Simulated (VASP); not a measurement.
# SnBi3 (R3m) in VASP: single point with PBEsol

Aim: the single point of SnBi3 with PBEsol.

Program: VASP 6.6.1. These are calculated values, not measurements. Logs are shortened: lines on timing, memory, paths and dates and some standing lists are left out, and cuts for length are marked.

## Step 1: The cell of the first run

Symmetry: R3m, No. 160, trigonal system. Conventional cell: a = 5.486 Å, b = 5.486 Å, c = 13.439 Å, α = 90.00°, β = 90.00°, γ = 120.00°. Sn (site symmetry 3m) has 14 Bi at 3.26 to 3.94 Å within 4.3 Å. Within 4.4 Å of Bi (site symmetry 3m) lie 4 Sn at 3.33 to 3.46 Å and 10 Bi at 3.36 to 3.88 Å. Within 4.3 Å of Bi (site symmetry 3m) lie 4 Sn at 3.26 to 3.39 Å and 10 Bi at 3.36 to 3.88 Å. Bi (site symmetry 3m) has 8 Bi at 3.36 Å and 6 Sn at 3.82 to 3.94 Å within 4.4 Å.

## Step 2: Single point, PBEsol

INCAR

```
ALGO = Fast
EDIFF = 1E-7
ENCUT = 520
GGA = PS
ISIF = 2
ISMEAR = 0
LASPH = T
LCHARG = F
LREAL = F
LWAVE = F
NBANDS = 38
NELM = 100
PREC = Accurate
SIGMA = 0.15
```

KPOINTS

```
k-points
0
Gamma
  12 12 12
```

POSCAR

```
SnBi3
1.0
    0.0000000000      3.8794476738      3.8794476738
    3.8794476738      0.0000000000      3.8794476738
    3.8794476738      3.8794476738      0.0000000000
Sn Bi
1 3
Direct
    0.0223234202     -0.0074411401     -0.0074411401
    0.2500000000      0.2500000000      0.2500000000
    0.7500000000      0.7500000000      0.7500000000
    0.5000000000      0.5000000000      0.5000000000
```

Potentials or basis: VASP PAW PBE potentials, release 64 (Sn_d, Bi_d).

Run with:

```bash
cat potpaw_PBE.64/Sn_d/POTCAR potpaw_PBE.64/Bi_d/POTCAR > POTCAR
mpirun -np 1 vasp_std > vasp.out
```

OUTCAR:

```text
EDIFF = 1E-7
   ENCUT = 520
   GGA = PS
   ISIF = 2
   ISMEAR = 0
   LASPH = T
   LREAL = F
   NELM = 100
   PREC = Accurate

 ion  position               nearest neighbor table
   1  0.022  0.993  0.993-   3 3.26   2 3.33   2 3.33   2 3.33   3 3.39   3 3.39   3 3.39   2 3.46
                             4 3.82   4 3.82   4 3.82
   2  0.250  0.250  0.250-   1 3.33   1 3.33   1 3.33   4 3.36   4 3.36   4 3.36   4 3.36   1 3.46
                             3 3.88   3 3.88   3 3.88   3 3.88   3 3.88   3 3.88
   3  0.750  0.750  0.750-   1 3.26   4 3.36   4 3.36   4 3.36   4 3.36   1 3.39   1 3.39   1 3.39
                             2 3.88   2 3.88   2 3.88   2 3.88   2 3.88   2 3.88
   4  0.500  0.500  0.500-   2 3.36   3 3.36   2 3.36   2 3.36   2 3.36   3 3.36   3 3.36   3 3.36
                             1 3.82   1 3.82   1 3.82

  LATTYP: Found a face centered cubic cell.
 ALAT       =     7.7588953476

  Lattice vectors:

 A1 = (   0.0000000000,   3.8794476738,   3.8794476738)
 A2 = (   3.8794476738,   0.0000000000,   3.8794476738)
 A3 = (   3.8794476738,   3.8794476738,   0.0000000000)

Analysis of symmetry for initial positions (statically):
=====================================================================
 Subroutine PRICEL returns:
 Original cell was already a primitive cell.

 Routine SETGRP: Setting up the symmetry group for a
 face centered cubic supercell.

 Subroutine GETGRP returns: Found  6 space group operations
 (whereof  6 operations were pure point group operations)
 out of a pool of 48 trial point group operations.

The static configuration has the point symmetry C_3v.

Analysis of symmetry for dynamics (positions and initial velocities):
=====================================================================
 Subroutine PRICEL returns:
 Original cell was already a primitive cell.

 Routine SETGRP: Setting up the symmetry group for a
 face centered cubic supercell.

 Subroutine GETGRP returns: Found  6 space group operations
 (whereof  6 operations were pure point group operations)
 out of a pool of 48 trial point group operations.

The dynamic configuration has the point symmetry C_3v.

 Subroutine INISYM returns: Found  6 space group operations
 (whereof  6 operations are pure point group operations),
 and found     1 'primitive' translations

----------------------------------------------------------------------------------------

                                     Primitive cell

  volume of cell :     116.7723

  direct lattice vectors                    reciprocal lattice vectors
     0.000000000  3.879447674  3.879447674    -0.128884326  0.128884326  0.128884326
     3.879447674  0.000000000  3.879447674     0.128884326 -0.128884326  0.128884326
     3.879447674  3.879447674  0.000000000     0.128884326  0.128884326 -0.128884326

  length of vectors
     5.486367515  5.486367515  5.486367515     0.223234202  0.223234202  0.223234202

  position of ions in fractional coordinates (direct lattice)
     0.022323420  0.992558860  0.992558860
     0.250000000  0.250000000  0.250000000
     0.750000000  0.750000000  0.750000000
     0.500000000  0.500000000  0.500000000

  ion indices of the primitive-cell ions
   primitive index   ion index
                 1           1
                 2           2
                 3           3
                 4           4

----------------------------------------------------------------------------------------

 KPOINTS: k-points

Automatic generation of k-mesh.
 Grid dimensions read from file:
 generate k-points for:   12   12   12

 Generating k-lattice:

  Cartesian coordinates                     Fractional coordinates (reciprocal lattice)
    -0.010740361  0.010740361  0.010740361     0.083333333  0.000000000  0.000000000
     0.010740361 -0.010740361  0.010740361     0.000000000  0.083333333  0.000000000
     0.010740361  0.010740361 -0.010740361     0.000000000  0.000000000  0.083333333

  Length of vectors
     0.018602850  0.018602850  0.018602850

  Shift w.r.t. Gamma in fractional coordinates (k-lattice)
     0.000000000  0.000000000  0.000000000

 Subroutine IBZKPT returns following result:
 ===========================================

 Found    189 irreducible k-points:

 Following reciprocal coordinates:
            Coordinates               Weight
  0.000000  0.000000  0.000000      1.000000
  0.083333  0.000000  0.000000      2.000000
  0.000000  0.083333  0.000000      6.000000
  0.166667  0.000000  0.000000      2.000000
  0.000000  0.166667  0.000000      6.000000
  0.250000  0.000000  0.000000      2.000000
[... 16 lines left out ...]
  0.083333  0.000000  0.333333      6.000000
  0.416667  0.083333  0.000000      6.000000
 [... further k-points ...]
   k-points           NKPTS =    189   k-points in BZ     NKDIM =    189   number of bands    NBANDS=     38
   number of dos      NEDOS =    301   number of ions     NIONS =      4
   total plane-waves  NPLWV =  74088
   dimension x,y,z NGX =    42 NGY =   42 NGZ =   42
   dimension x,y,z NGXF=    84 NGYF=   84 NGZF=   84
   ions per type =               1   3
   NGX,Y,Z   is equivalent  to a cutoff of  12.73, 12.73, 12.73 a.u.
   NGXF,Y,Z  is equivalent  to a cutoff of  25.45, 25.45, 25.45 a.u.
 SYSTEM =  unknown system
   PREC   = accura    normal or accurate (medium, high low for compatibility)
   ISTART =      0    job   : 0-new  1-cont  2-samecut
   ICHARG =      2    charge: 1-file 2-atom 10-const
   ISPIN  =      1    spin polarized calculation?
   LNONCOLLINEAR =      F non collinear calculations
   LSORBIT =      F    spin-orbit coupling
   LASPH  =      T    aspherical Exc in radial PAW
   ENCUT  =  520.0 eV  38.22 Ry    6.18 a.u.  10.20 10.20 10.20*2*pi/ulx,y,z
   NELM   =    100;   NELMIN=  2; NELMDL= -5     # of ELM steps
   EDIFF  = 0.1E-06   stopping-criterion for ELM
   LREAL  =      F    real-space projection
   EDIFFG = 0.1E-05   stopping-criterion for IOM
   NSW    =      0    number of steps for IOM
   IBRION =     -1    ionic relax: 0-MD 1-quasi-New 2-CG
   NFREE  =      0    steps in history (QN), initial steepest desc. (CG)
   ISIF   =      2    stress and relaxation
   ISYM   =      2    0-nonsym 1-usesym 2-fastsym
   POTIM  = 0.5000    time-step for ionic-motion
   TEBEG  =    0.0;   TEEND  =   0.0 temperature during run
   PSTRESS=    0.0 pullay stress
   NELECT =      59.0000    total number of electrons
   NUPDOWN=      -1.0000    fix difference up-down
   EMIN   =  10.00;   EMAX   =-10.00  energy-range for DOS
   EFERMI =   0.00;   METHOD = LEGACY
   ISMEAR =     0;   SIGMA  =   0.15  broadening in eV -4-tet -1-fermi 0-gaus
   EFERMI_NEDOS =   21; number of points for ismear=-14 and -15
   IALGO  =     68    algorithm
   IMIX   =      4    mixing-type and parameters
     AMIX     =   0.40;   BMIX     =  1.00
     AMIX_MAG =   1.60;   BMIX_MAG =  1.00
  volume/ion in A,a.u.               =      29.19       197.00
  Fermi-wavevector in a.u.,A,eV,Ry     =   1.303904  2.464021 23.132156  1.700166
  Thomas-Fermi vector in A             =   2.434875
   LORBIT       =      0    0 simple, 1 ext, 2 COOP (PROOUT), +10 PAW based schemes
   GGA     = PS    functional components
   LHFCALC =     F    Hartree Fock is set to
   AEXX    =    0.0000 exact exchange contribution
   IVDW    =     0    specifies the selected vdW correction
   LEPSILON=     F    determine dielectric tensor
   LRPA    =     F    only Hartree local field effects (RPA)
 non-spin polarized calculation
 RMM-DIIS sequential band-by-band and
 Gauss-broadening in eV      SIGMA  =   0.15
  energy-cutoff  :      520.00
  volume of cell :      116.77
 maximum number of plane-waves:      3168
 NGX is ok and might be reduce to    42
   NGX = 21   NGY = 21   NGZ = 21

 number of electron      59.0000014 magnetization

 Free energy of the ion-electron system (eV)
  ---------------------------------------------------
  ext. energy  EPLUGINS =         0.00000000
  ---------------------------------------------------
  free energy    TOTEN  =       -16.85365003 eV

  energy without entropy =      -16.81398693  energy(sigma->0) =      -16.83381848

 E-fermi :   8.1281     XC(G=0): -10.6044

 val. band max:        8.1265503793   @ k =   0.1667   0.1667   0.0000
 cond. band min:       8.1287541819   @ k =   0.5000   0.3333   0.0833
 fundamental gap:      0.0022038026
 Fermi energy:         8.1280798374

 k-point     1 :       0.0000    0.0000    0.0000
  band No.  band energies     occupation
      1     -14.7801      2.00000
      2     -14.7801      2.00000
      3     -14.7801      2.00000
      4     -14.7698      2.00000
      5     -14.7698      2.00000
      6     -14.6779      2.00000
[... 30 lines left out ...]
     37      14.2528      0.00000
     38      14.2592      0.00000

 k-point     2 :       0.0833    0.0000    0.0000
  band No.  band energies     occupation
      1     -14.7815      2.00000
      2     -14.7815      2.00000
      3     -14.7805      2.00000
      4     -14.7679      2.00000
      5     -14.7679      2.00000
      6     -14.6768      2.00000
[... 30 lines left out ...]
     37      14.1509      0.00000
     38      14.1509      0.00000

 k-point     3 :       0.0000    0.0833    0.0000
  band No.  band energies     occupation
      1     -14.7815      2.00000
      2     -14.7815      2.00000
      3     -14.7805      2.00000
      4     -14.7679      2.00000
      5     -14.7679      2.00000
      6     -14.6771      2.00000
[... 30 lines left out ...]
     37      14.1498      0.00000
     38      14.1550      0.00000

 k-point     4 :       0.1667    0.0000    0.0000
  band No.  band energies     occupation
      1     -14.7853      2.00000
      2     -14.7853      2.00000
      3     -14.7813      2.00000
      4     -14.7624      2.00000
      5     -14.7624      2.00000
      6     -14.6744      2.00000
[... 30 lines left out ...]
     37      13.8050      0.00000
     38      13.8050      0.00000
[... 703 lines left out ...]
      4     -14.7473      2.00000
      5     -14.7473      2.00000
      6     -14.6713      2.00000
[... 30 lines left out ...]
     37      13.5287      0.00000
     38      14.5700      0.00000

 k-point    23 :       0.0833    0.0000    0.3333
  band No.  band energies     occupation
      1     -14.7962      2.00000
      2     -14.7931      2.00000
      3     -14.7783      2.00000
      4     -14.7473      2.00000
      5     -14.7472      2.00000
      6     -14.6714      2.00000
[... 30 lines left out ...]
     37      13.5201      0.00000
     38      14.5703      0.00000

 k-point    24 :       0.4167    0.0833    0.0000
  band No.  band energies     occupation
      1     -14.7993      2.00000
      2     -14.7964      2.00000
      3     -14.7760      2.00000
      4     -14.7395      2.00000
      5     -14.7389      2.00000
      6     -14.6671      2.00000
[... 30 lines left out ...]
     37      14.5518      0.00000
     38      15.6614      0.00000

 [... further k-points ...]

------------------------ aborting loop because EDIFF is reached ----------------------------------------

  FORCE on cell =-STRESS in cart. coord.  units (eV):
  Direction    XX          YY          ZZ          XY          YZ          ZX
  --------------------------------------------------------------------------------------
  -------------------------------------------------------------------------------------
  Total        0.0456041      0.0456041      0.0456041     -0.0195440      0.0195440     -0.0195440
  in kB        0.6257119      0.6257119      0.6257119     -0.2681534      0.2681534     -0.2681534
  external PRESSURE =       0.6257119 kB  Pullay stress =       0.0000000 kB

 VOLUME and BASIS-vectors are now :
 -----------------------------------------------------------------------------
  energy-cutoff  :      520.00
  volume of cell :      116.77
      direct lattice vectors                 reciprocal lattice vectors
     0.000000000  3.879447674  3.879447674    -0.128884326  0.128884326  0.128884326
     3.879447674  0.000000000  3.879447674     0.128884326 -0.128884326  0.128884326
     3.879447674  3.879447674  0.000000000     0.128884326  0.128884326 -0.128884326

 POSITION                                       TOTAL-FORCE (eV/Angst)
 -----------------------------------------------------------------------------------
      7.70116      3.93718      3.93718         0.106907     -0.106907     -0.106907
      1.93972      1.93972      1.93972        -0.022917      0.022917      0.022917
      5.81917      5.81917      5.81917        -0.043852      0.043852      0.043852
      3.87945      3.87945      3.87945        -0.040138      0.040138      0.040138
 -----------------------------------------------------------------------------------
    total drift:                               -0.000141      0.000141      0.000141

  FREE ENERGIE OF THE ION-ELECTRON SYSTEM (eV)
  ---------------------------------------------------
  free  energy   TOTEN  =       -16.8536500272 eV

  energy  without entropy=      -16.8139869294  energy(sigma->0) =      -16.83381848
```

Wall time 11 min (1 thread of Intel Xeon 6975P-C (Granite Rapids), shared host); peak memory 0.75 GiB.

Results:

```
Free energy            : -16.8537 eV
Pressure               : 0.1 GPa
Largest force          : 0.185 eV/Å
Band gap on the k mesh : zero (an odd number of electrons rules out a gap without spin polarisation)
```

Forces on the atoms (eV/Å):
```
Sn   0.107 -0.107 -0.107
Bi  -0.023  0.023  0.023
Bi  -0.044  0.044  0.044
Bi  -0.040  0.040  0.040
```

Levels at points of the mesh, in eV from the Fermi level:
```
           k point  band 28  band 29  band 30  band 31  band 32  band 33
(0.00, 0.00, 0.00)    -2.17    -2.17    -2.15    -1.29    -1.29    -1.27
(0.50, 0.00, 0.00)    -2.80    -1.03    -0.87     1.97     1.97     2.53
(0.00, 0.50, 0.00)    -2.77    -1.03    -0.87     1.96     1.99     2.50
(0.50, 0.50, 0.00)     0.13     1.02     1.03     1.56     1.56     1.90
```

Caveat: the cell differs from its parent crystal (all Sn atoms moved -0.100 Å, as atom 1 towards its neighbour atom 2 (Bi) at 3.360 Å); the PAW data sets were made with another functional, which shifts forces and pressure a little; spin-orbit coupling is left out, which moves the levels of the heavy elements.
